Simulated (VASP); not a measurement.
# ZrPt3 (Pm-3m) in VASP: single point with r2SCAN

Aim: the single point of ZrPt3 with r2SCAN.

Program: VASP 6.6.1. These are calculated values, not measurements. Logs are shortened: lines on timing, memory, paths and dates and some standing lists are left out, and cuts for length are marked.

## (1) The cell of the first run

It takes space group Pm-3m (No. 221, cubic). Conventional cell: a = 4.022 Å, b = 4.022 Å, c = 4.022 Å, α = 90.00°, β = 90.00°, γ = 90.00°. Within 3.7 Å of Zr (site symmetry m-3m) lie 12 Pt at 2.84 Å. Within 3.7 Å of Pt (site symmetry 4/mmm) lie 4 Zr at 2.84 Å and 8 Pt at 2.84 Å.

## (2) Single point, r2SCAN

Input file POSCAR:

```
ZrPt3
1.0
    4.0219918728      0.0000000000      0.0000000000
    0.0000000000      4.0219918728      0.0000000000
    0.0000000000      0.0000000000      4.0219918728
Zr Pt
1 3
Direct
    0.0000000000      0.0000000000      0.0000000000
    0.0000000000      0.5000000000      0.5000000000
    0.5000000000      0.0000000000      0.5000000000
    0.5000000000      0.5000000000      0.0000000000
```

Input file INCAR.step1:

```
SYSTEM = ZrPt3
PREC = Accurate
ENCUT = 520
ISMEAR = 0
SIGMA = 0.1
LREAL = .FALSE.
LASPH = .TRUE.
NELM = 100
NBANDS = 29
GGA = PE
ALGO = Normal
EDIFF = 1E-4
LWAVE = .TRUE.
LCHARG = .FALSE.
```

Input file INCAR.step2:

```
SYSTEM = ZrPt3
PREC = Accurate
ENCUT = 520
EDIFF = 1E-7
ISMEAR = 0
SIGMA = 0.1
LREAL = .FALSE.
LASPH = .TRUE.
NELM = 100
ALGO = Normal
ISIF = 2
LWAVE = .FALSE.
LCHARG = .TRUE.
METAGGA = R2SCAN
LMIXTAU = .TRUE.
LELF = .TRUE.
LVHAR = .TRUE.
NBANDS = 29
ISTART = 1
```

Input file KPOINTS:

```
regular mesh
0
G
  10 10 10
  0 0 0
```

Potentials or basis: VASP PAW PBE potentials, release 64 (Zr_sv, Pt).

Launch:

```sh
cat potpaw_PBE.64/Zr_sv/POTCAR potpaw_PBE.64/Pt/POTCAR > POTCAR
cp INCAR.step1 INCAR
mpirun -np 1 vasp_std > vasp.out
cp INCAR.step2 INCAR
mpirun -np 1 vasp_std > vasp.out
```

OUTCAR:

```text
SYSTEM = ZrPt3
   PREC = Accurate
   ENCUT = 520
   EDIFF = 1E-7
   ISMEAR = 0
   LREAL = .FALSE.
   LASPH = .TRUE.
   NELM = 100
   ISIF = 2
   METAGGA = R2SCAN
   ISTART = 1

 ion  position               nearest neighbor table
   1  0.000  0.000  0.000-   2 2.84   3 2.84   4 2.84   2 2.84   3 2.84   2 2.84   4 2.84   2 2.84
                             3 2.84   4 2.84   3 2.84   4 2.84
   2  0.000  0.500  0.500-   1 2.84   3 2.84   4 2.84   1 2.84   4 2.84   1 2.84   3 2.84   1 2.84
                             3 2.84   4 2.84   4 2.84   3 2.84
   3  0.500  0.000  0.500-   1 2.84   2 2.84   4 2.84   1 2.84   4 2.84   2 2.84   4 2.84   4 2.84
                             1 2.84   2 2.84   1 2.84   2 2.84
   4  0.500  0.500  0.000-   1 2.84   2 2.84   3 2.84   2 2.84   3 2.84   1 2.84   3 2.84   3 2.84
                             1 2.84   2 2.84   2 2.84   1 2.84

  LATTYP: Found a simple cubic cell.
 ALAT       =     4.0219918728

  Lattice vectors:

 A1 = (   4.0219918728,   0.0000000000,   0.0000000000)
 A2 = (   0.0000000000,   4.0219918728,   0.0000000000)
 A3 = (   0.0000000000,   0.0000000000,   4.0219918728)

Analysis of symmetry for initial positions (statically):
=====================================================================
 Subroutine PRICEL returns:
 Original cell was already a primitive cell.

 Routine SETGRP: Setting up the symmetry group for a
 simple cubic supercell.

 Subroutine GETGRP returns: Found 48 space group operations
 (whereof 48 operations were pure point group operations)
 out of a pool of 48 trial point group operations.

The static configuration has the point symmetry O_h .

Analysis of symmetry for dynamics (positions and initial velocities):
=====================================================================
 Subroutine PRICEL returns:
 Original cell was already a primitive cell.

 Routine SETGRP: Setting up the symmetry group for a
 simple cubic supercell.

 Subroutine GETGRP returns: Found 48 space group operations
 (whereof 48 operations were pure point group operations)
 out of a pool of 48 trial point group operations.

The dynamic configuration has the point symmetry O_h .

 Subroutine INISYM returns: Found 48 space group operations
 (whereof 48 operations are pure point group operations),
 and found     1 'primitive' translations

----------------------------------------------------------------------------------------

                                     Primitive cell

  volume of cell :      65.0614

  direct lattice vectors                    reciprocal lattice vectors
     4.021991873  0.000000000  0.000000000     0.248633024  0.000000000  0.000000000
     0.000000000  4.021991873  0.000000000     0.000000000  0.248633024  0.000000000
     0.000000000  0.000000000  4.021991873     0.000000000  0.000000000  0.248633024

  length of vectors
     4.021991873  4.021991873  4.021991873     0.248633024  0.248633024  0.248633024

  position of ions in fractional coordinates (direct lattice)
     0.000000000  0.000000000  0.000000000
     0.000000000  0.500000000  0.500000000
     0.500000000  0.000000000  0.500000000
     0.500000000  0.500000000  0.000000000

  ion indices of the primitive-cell ions
   primitive index   ion index
                 1           1
                 2           2
                 3           3
                 4           4

----------------------------------------------------------------------------------------

 KPOINTS: regular mesh

Automatic generation of k-mesh.
 Grid dimensions read from file:
 generate k-points for:   10   10   10

 Generating k-lattice:

  Cartesian coordinates                     Fractional coordinates (reciprocal lattice)
     0.024863302  0.000000000  0.000000000     0.100000000  0.000000000  0.000000000
     0.000000000  0.024863302  0.000000000     0.000000000  0.100000000  0.000000000
     0.000000000  0.000000000  0.024863302     0.000000000  0.000000000  0.100000000

  Length of vectors
     0.024863302  0.024863302  0.024863302

  Shift w.r.t. Gamma in fractional coordinates (k-lattice)
     0.000000000  0.000000000  0.000000000

 Subroutine IBZKPT returns following result:
 ===========================================

 Found     56 irreducible k-points:

 Following reciprocal coordinates:
            Coordinates               Weight
  0.000000  0.000000  0.000000      1.000000
  0.100000  0.000000  0.000000      6.000000
  0.200000  0.000000  0.000000      6.000000
  0.300000  0.000000  0.000000      6.000000
  0.400000  0.000000  0.000000      6.000000
  0.500000  0.000000  0.000000      3.000000
[... 16 lines left out ...]
  0.200000  0.100000  0.100000     24.000000
  0.300000  0.100000  0.100000     24.000000
 [... further k-points ...]
   k-points           NKPTS =     56   k-points in BZ     NKDIM =     56   number of bands    NBANDS=     29
   number of dos      NEDOS =    301   number of ions     NIONS =      4
   total plane-waves  NPLWV =  27000
   dimension x,y,z NGX =    30 NGY =   30 NGZ =   30
   dimension x,y,z NGXF=    60 NGYF=   60 NGZF=   60
   ions per type =               1   3
   NGX,Y,Z   is equivalent  to a cutoff of  12.40, 12.40, 12.40 a.u.
   NGXF,Y,Z  is equivalent  to a cutoff of  24.80, 24.80, 24.80 a.u.
 SYSTEM =  ZrPt3
   PREC   = accura    normal or accurate (medium, high low for compatibility)
   ISTART =      1    job   : 0-new  1-cont  2-samecut
   ICHARG =      0    charge: 1-file 2-atom 10-const
   ISPIN  =      1    spin polarized calculation?
   LNONCOLLINEAR =      F non collinear calculations
   LSORBIT =      F    spin-orbit coupling
   LASPH  =      T    aspherical Exc in radial PAW
   ENCUT  =  520.0 eV  38.22 Ry    6.18 a.u.   7.48  7.48  7.48*2*pi/ulx,y,z
   NELM   =    100;   NELMIN=  2; NELMDL=  0     # of ELM steps
   EDIFF  = 0.1E-06   stopping-criterion for ELM
   LREAL  =      F    real-space projection
   EDIFFG = 0.1E-05   stopping-criterion for IOM
   NSW    =      0    number of steps for IOM
   IBRION =     -1    ionic relax: 0-MD 1-quasi-New 2-CG
   NFREE  =      0    steps in history (QN), initial steepest desc. (CG)
   ISIF   =      2    stress and relaxation
   ISYM   =      2    0-nonsym 1-usesym 2-fastsym
   POTIM  = 0.5000    time-step for ionic-motion
   TEBEG  =    0.0;   TEEND  =   0.0 temperature during run
   PSTRESS=    0.0 pullay stress
   NELECT =      42.0000    total number of electrons
   NUPDOWN=      -1.0000    fix difference up-down
   EMIN   =  10.00;   EMAX   =-10.00  energy-range for DOS
   EFERMI =   0.00;   METHOD = LEGACY
   ISMEAR =     0;   SIGMA  =   0.10  broadening in eV -4-tet -1-fermi 0-gaus
   EFERMI_NEDOS =   21; number of points for ismear=-14 and -15
   IALGO  =     38    algorithm
   IMIX   =      4    mixing-type and parameters
     AMIX     =   0.40;   BMIX     =  1.00
     AMIX_MAG =   1.60;   BMIX_MAG =  1.00
  volume/ion in A,a.u.               =      16.27       109.76
  Fermi-wavevector in a.u.,A,eV,Ry     =   1.414871  2.673718 27.236945  2.001859
  Thomas-Fermi vector in A             =   2.536368
   LORBIT       =      0    0 simple, 1 ext, 2 COOP (PROOUT), +10 PAW based schemes
   METAGGA = R2SCAN    functional components
   LHFCALC =     F    Hartree Fock is set to
   AEXX    =    0.0000 exact exchange contribution
   IVDW    =     0    specifies the selected vdW correction
   LEPSILON=     F    determine dielectric tensor
   LRPA    =     F    only Hartree local field effects (RPA)
 non-spin polarized calculation
 Gauss-broadening in eV      SIGMA  =   0.10
  energy-cutoff  :      520.00
  volume of cell :       65.06
 maximum number of plane-waves:      1775
 NGX is ok and might be reduce to    30
   NGX = 15   NGY = 15   NGZ = 15

 number of electron      42.0000003 magnetization

 Free energy of the ion-electron system (eV)
  ---------------------------------------------------
  ext. energy  EPLUGINS =         0.00000000
  ---------------------------------------------------
  free energy    TOTEN  =      -181.71400024 eV

  energy without entropy =     -181.71158698  energy(sigma->0) =     -181.71279361

 E-fermi :  11.9697     XC(G=0): -14.0970

 val. band max:       11.8908190128   @ k =   0.5000   0.5000   0.4000
 cond. band min:      12.0046429422   @ k =   0.5000   0.1000   0.0000
 fundamental gap:      0.1138239293
 Fermi energy:        11.9696554952

 k-point     1 :       0.0000    0.0000    0.0000
  band No.  band energies     occupation
      1     -40.0267      2.00000
      2     -17.3370      2.00000
      3     -17.3370      2.00000
      4     -17.3370      2.00000
      5       1.5422      2.00000
      6       4.2636      2.00000
[... 21 lines left out ...]
     28      15.6439      0.00000
     29      20.7071      0.00000

 k-point     2 :       0.1000    0.0000    0.0000
  band No.  band energies     occupation
      1     -40.0262      2.00000
      2     -17.3463      2.00000
      3     -17.3383      2.00000
      4     -17.3383      2.00000
      5       1.6804      2.00000
      6       4.3353      2.00000
[... 21 lines left out ...]
     28      15.8695      0.00000
     29      19.6376      0.00000

 k-point     3 :       0.2000    0.0000    0.0000
  band No.  band energies     occupation
      1     -40.0249      2.00000
      2     -17.3706      2.00000
      3     -17.3416      2.00000
      4     -17.3416      2.00000
      5       2.0833      2.00000
      6       4.5211      2.00000
[... 21 lines left out ...]
     28      16.6764      0.00000
     29      18.5515      0.00000

 k-point     4 :       0.3000    0.0000    0.0000
  band No.  band energies     occupation
      1     -40.0234      2.00000
      2     -17.4004      2.00000
      3     -17.3456      2.00000
      4     -17.3456      2.00000
      5       2.7109      2.00000
      6       4.7314      2.00000
[... 597 lines left out ...]
     28      16.4467      0.00000
     29      19.9128      0.00000

 k-point    23 :       0.2000    0.1000    0.1000
  band No.  band energies     occupation
      1     -40.0242      2.00000
      2     -17.3733      2.00000
      3     -17.3509      2.00000
      4     -17.3472      2.00000
      5       2.3298      2.00000
      6       4.6962      2.00000
[... 21 lines left out ...]
     28      16.9563      0.00000
     29      18.8948      0.00000

 k-point    24 :       0.3000    0.1000    0.1000
  band No.  band energies     occupation
      1     -40.0227      2.00000
      2     -17.3993      2.00000
      3     -17.3552      2.00000
      4     -17.3501      2.00000
      5       2.9266      2.00000
      6       4.9026      2.00000
[... 21 lines left out ...]
     28      17.7490      0.00000
     29      18.4332      0.00000

 [... further k-points ...]
[... 5 lines left out ...]
  --------------------------------------------------------------------------------------
  -------------------------------------------------------------------------------------
  Total        0.1509697      0.1509697      0.1509697      0.0000000      0.0000000     -0.0000000
  in kB        3.7177209      3.7177209      3.7177209      0.0000000      0.0000000     -0.0000000
  external PRESSURE =       3.7177209 kB  Pullay stress =       0.0000000 kB

 VOLUME and BASIS-vectors are now :
 -----------------------------------------------------------------------------
  energy-cutoff  :      520.00
  volume of cell :       65.06
      direct lattice vectors                 reciprocal lattice vectors
     4.021991873  0.000000000  0.000000000     0.248633024  0.000000000  0.000000000
     0.000000000  4.021991873  0.000000000     0.000000000  0.248633024  0.000000000
     0.000000000  0.000000000  4.021991873     0.000000000  0.000000000  0.248633024

 POSITION                                       TOTAL-FORCE (eV/Angst)
 -----------------------------------------------------------------------------------
      0.00000      0.00000      0.00000         0.000000      0.000000      0.000000
      0.00000      2.01100      2.01100         0.000000      0.000000      0.000000
      2.01100      0.00000      2.01100         0.000000      0.000000      0.000000
      2.01100      2.01100      0.00000         0.000000      0.000000      0.000000
 -----------------------------------------------------------------------------------
    total drift:                                0.000000      0.000000     -0.000000

  FREE ENERGIE OF THE ION-ELECTRON SYSTEM (eV)
  ---------------------------------------------------
  free  energy   TOTEN  =      -181.7140002354 eV

  energy  without entropy=     -181.7115869770  energy(sigma->0) =     -181.71279361
```

It took 5.5 min on 1 thread of Intel Xeon Platinum 8259CL at 2.50GHz (Skylake/Cascade Lake), shared host; peak memory 0.23 GiB.

What came out:

| Property | Result |
| --- | --- |
| Free energy | -181.7140 eV |
| Pressure | 0.4 GPa |
| Band gap on the k mesh | zero (bands 21 and 22 overlap by 1.98 eV) |

Caveat: the PAW data sets were made with another functional, which shifts forces and pressure a little; spin-orbit coupling is left out, which moves the levels of the heavy elements.
